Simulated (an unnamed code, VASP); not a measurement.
# GaSb: VASP beside the unnamed code, part 3 of 3

Wanted: the spread between two codes on one cell, functional and k mesh. The cell is taken from a series of runs on this material, whose earlier steps may have relaxed, scaled, displaced or heated it; both programs get it as it stands.

VASP 6.6.1 and the unnamed code.

So far: Starting point; the unnamed code: zone-centre phonons, PBEsol; VASP: zone-centre phonons, PBEsol.

### 3. VASP: zone-centre phonons, PBEsol (continued)

Level of this step: PBEsol; plane waves and PAW (Ga_d, Sb) (VASP).

Numbers of over 12 decimals in the logs are rounded to 6 here.

From OUTCAR (step 3):

```text
ion  position               nearest neighbor table
   1  0.998  0.998  0.002-   2 2.65   2 2.65   2 2.67   2 2.67
   2  0.752  0.752  0.748-   1 2.65   1 2.65   1 2.67   1 2.67

  LATTYP: Found a body centered orthorhombic cell.
 ALAT       =     4.3190599701
 B/A-ratio  =     1.0305916496
 C/A-ratio  =     1.3956848233

 Subroutine GETGRP returns: Found  2 space group operations
 (whereof  2 operations were pure point group operations)

The static configuration has the point symmetry C_1h.

   k-points           NKPTS =   1728   k-points in BZ     NKDIM =   1728   number of bands    NBANDS=     15

   dimension x,y,z NGX =    32 NGY =   32 NGZ =   32
   dimension x,y,z NGXF=    64 NGYF=   64 NGZF=   64

   ENCUT  =  500.0 eV  36.75 Ry    6.06 a.u.   7.88  7.88  8.12*2*pi/ulx,y,z

   NELECT =      18.0000    total number of electrons

 k-points in reciprocal lattice and weights: Points of the shifted mesh
   0.04166667  0.04166667  0.04166667       0.001
   0.04166667  0.04166667  0.12500000       0.001
   0.04166667  0.04166667  0.20833333       0.001
   0.04166667  0.04166667  0.29166667       0.001
   0.04166667  0.04166667  0.37500000       0.001
   0.04166667  0.04166667  0.45833333       0.001
   0.04166667  0.04166667  0.54166667       0.001
   0.04166667  0.04166667  0.62500000       0.001
   0.04166667  0.04166667  0.70833333       0.001
[...]
0.95833333  0.95833333  0.87500000       0.001
   0.95833333  0.95833333  0.95833333       0.001

 average (electrostatic) potential at core
       1 -65.6510       2 -87.6041

  Total       -0.3829092     -0.3829092      0.0274475     -0.4118306     -0.0026535     -0.0026535
  in kB      -10.5875308    -10.5875308      0.7589294    -11.3872141     -0.0733705     -0.0733696
  external PRESSURE =      -6.8053774 kB  Pullay stress =       0.0000000 kB

  energy-cutoff  :      500.00
  volume of cell :       57.94
      direct lattice vectors                 reciprocal lattice vectors
     0.046714009  3.100750602  3.014023225    -0.163717750  0.163717750  0.165891223
     3.100750602  0.046714009  3.014023225     0.163717750 -0.163717750  0.165891223
     3.147464611  3.147464611  0.000000000     0.158858021  0.158858021 -0.165891223

 POSITION                                       TOTAL-FORCE (eV/Angst)
 -----------------------------------------------------------------------------------
      3.14759      3.14759      6.01491        -0.000035     -0.000035     -0.000578
      4.72107      4.72107      4.53417         0.000035      0.000035      0.000578
 -----------------------------------------------------------------------------------
    total drift:                               -0.000013     -0.000013     -0.000812

 Eigenvectors and eigenvalues of the dynamical matrix
 ----------------------------------------------------

   1 f  =    6.625268 THz    41.627786 2PiTHz  220.995152 cm-1    27.399894 meV
             X         Y         Z           dx          dy          dz
      3.147589  3.147589  6.014909     0.563603   -0.563603    0.000000
      4.721073  4.721073  4.534172    -0.427027    0.427027   -0.000000

   2 f  =    6.492177 THz    40.791548 2PiTHz  216.555699 cm-1    26.849473 meV
             X         Y         Z           dx          dy          dz
      3.147589  3.147589  6.014909     0.008933    0.008933    0.797189
      4.721073  4.721073  4.534172    -0.006762   -0.006762   -0.603522

   3 f  =    6.401515 THz    40.221903 2PiTHz  213.531547 cm-1    26.474526 meV
             X         Y         Z           dx          dy          dz
      3.147589  3.147589  6.014909     0.564101    0.564101   -0.012642
      4.721073  4.721073  4.534172    -0.426221   -0.426221    0.009551

   4 f/i=    0.001286 THz     0.008077 2PiTHz    0.042881 cm-1     0.005317 meV
             X         Y         Z           dx          dy          dz
      3.147589  3.147589  6.014909    -0.007552   -0.007552   -0.603504
      4.721073  4.721073  4.534172    -0.009976   -0.009976   -0.797164

   5 f/i=    0.003881 THz     0.024386 2PiTHz    0.129462 cm-1     0.016051 meV
             X         Y         Z           dx          dy          dz
      3.147589  3.147589  6.014909     0.427027   -0.427027    0.000000
      4.721073  4.721073  4.534172     0.563603   -0.563603    0.000000

   6 f/i=    0.004796 THz     0.030133 2PiTHz    0.159971 cm-1     0.019834 meV
             X         Y         Z           dx          dy          dz
      3.147589  3.147589  6.014909    -0.426207   -0.426207    0.010669
      4.721073  4.721073  4.534172    -0.564084   -0.564084    0.014117

 ELASTIC MODULI CONTR FROM IONIC RELAXATION (kBar)
 Direction    XX          YY          ZZ          XY          YZ          ZX
 --------------------------------------------------------------------------------
 XX          -0.6387     -0.6360     -1.3522     10.5385     -0.2410      1.0775
 YY          -0.6360     -0.6387     -1.3522     10.4031     -0.8903      1.8606
 ZZ          -1.3522     -1.3522     -2.8755     22.2847     -1.9369      2.5367
 XY          10.5385     10.4031     22.2847   -176.1649      0.7709      1.7424
 YZ          -0.2410     -0.8903     -1.9369      0.7709   -162.9594     29.6869
 ZX           1.0775      1.8606      2.5367      1.7424     29.6869   -169.5511
 --------------------------------------------------------------------------------
```

### 4. Differences

Known differences besides the potentials themselves: the data sets hold 28 valence electrons in the unnamed code (on its PAW soft_1 files) and 18 in VASP; the cutoff is 420 eV in the unnamed code and 500 eV in VASP; the unnamed code makes its cores anew for this functional, VASP keeps those of its PBE data sets. Total energies have different zeros and are not compared.

Compared:

| quantity | unnamed code | VASP | difference |
| --- | --- | --- | --- |
| optical mode 1 (cm⁻¹) | 212.0 | 213.5 | -0.71 % |
| optical mode 2 (cm⁻¹) | 215.4 | 216.6 | -0.55 % |
| optical mode 3 (cm⁻¹) | 220.0 | 221.0 | -0.47 % |

Modes are paired by rising frequency, not by their patterns, so a pair may set unlike modes beside each other; they are those without the splitting of longitudinal modes.

### 5. Outcome

```yaml
r_m_s_difference_of_the_optical_zone_centre_modes_each_program_s_sorted_by_frequency_zone_centre_phonons_pbesol: 1.3 cm⁻¹
difference_in_optical_mode_1_zone_centre_phonons_pbesol: -0.7 %
```

The r.m.s. difference of the optical zone-centre modes, each program's sorted by frequency is 1.3 cm⁻¹ (zone-centre phonons, PBEsol). The data sets hold unlike numbers of valence electrons (28 in the unnamed code and 18 in VASP), so part of the differences may come from the potentials. Among the rows given in per cent, the largest difference of the zone-centre phonons, PBEsol pair is in optical mode 1, -0.7 %. Such differences can come from data sets, numerical settings and the points named under the comparisons, not from the functional's error against experiment.

What the underlying runs cost (DFPT phonons, PBEsol, GaSb, 2 atoms, k-mesh 12×12×12), on shared hosts:

| program | cutoff | hardware | wall time |
| --- | --- | --- | --- |
| VASP | 500 eV | 2 MPI ranks of Intel Xeon Platinum 8559C (Emerald Rapids) | not given |
| unnamed code | 420 eV | 4 threads of Intel Xeon at 2.60GHz (Ice Lake) | 81 s |

[Lines on the potential files, build, host, timing and source positions are cut from VASP's logs without a mark.]

[Logs are printed without paths, hosts, clocks, repeated set-up lines and the standing remarks that a program may print on its own settings, such as how far it seeks lower states.]

[Hosts, paths, dates, database ids (printed as entryN), source tags and the programs' standing remarks are cut or masked in the printed files.]

[VASP runs that did not converge can be left out without a line of their own.]
